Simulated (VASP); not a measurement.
Energy against volume of Mo (bcc). Method: revTPSS meta-GGA, VASP's PBE PAW potentials (set 64) (plane waves; VASP 6.6.1).

```csv
V (Å³/atom),E (eV/atom)
14.610,1.11409
15.076,1.07398
15.543,1.06253
16.009,1.07550
16.475,1.10941
```

Task: Fit a third-order Birch-Murnaghan equation of state.

Result: 
```
Quantity                                        Result
---------------------------------------  -------------
volume per atom                          15.52 Å³/atom
bulk modulus                                   282 GPa
pressure derivative of the bulk modulus           4.23
lattice constant a                             3.143 Å
```

Measured: bulk modulus 265 GPa at 0 K (computed value off by +6.4 %), as given by Vázquez-Parga, Fernández-Martínez, Viñes, J. Chem. Theory Comput. (2023), doi:10.1021/acs.jctc.3c00612, Supporting … [zero-point energy and finite temperature contributions removed]; a 3.141 Å at 0 K (computed value off by +0.1 %), as given by Daniel Mejia-Rodriguez et al., Physical Review B (2018), arXiv:1807.09216 [static lattice: zero-point anharmonic expansion removed].

The compound is Mo in the bcc structure. It was relaxed first.
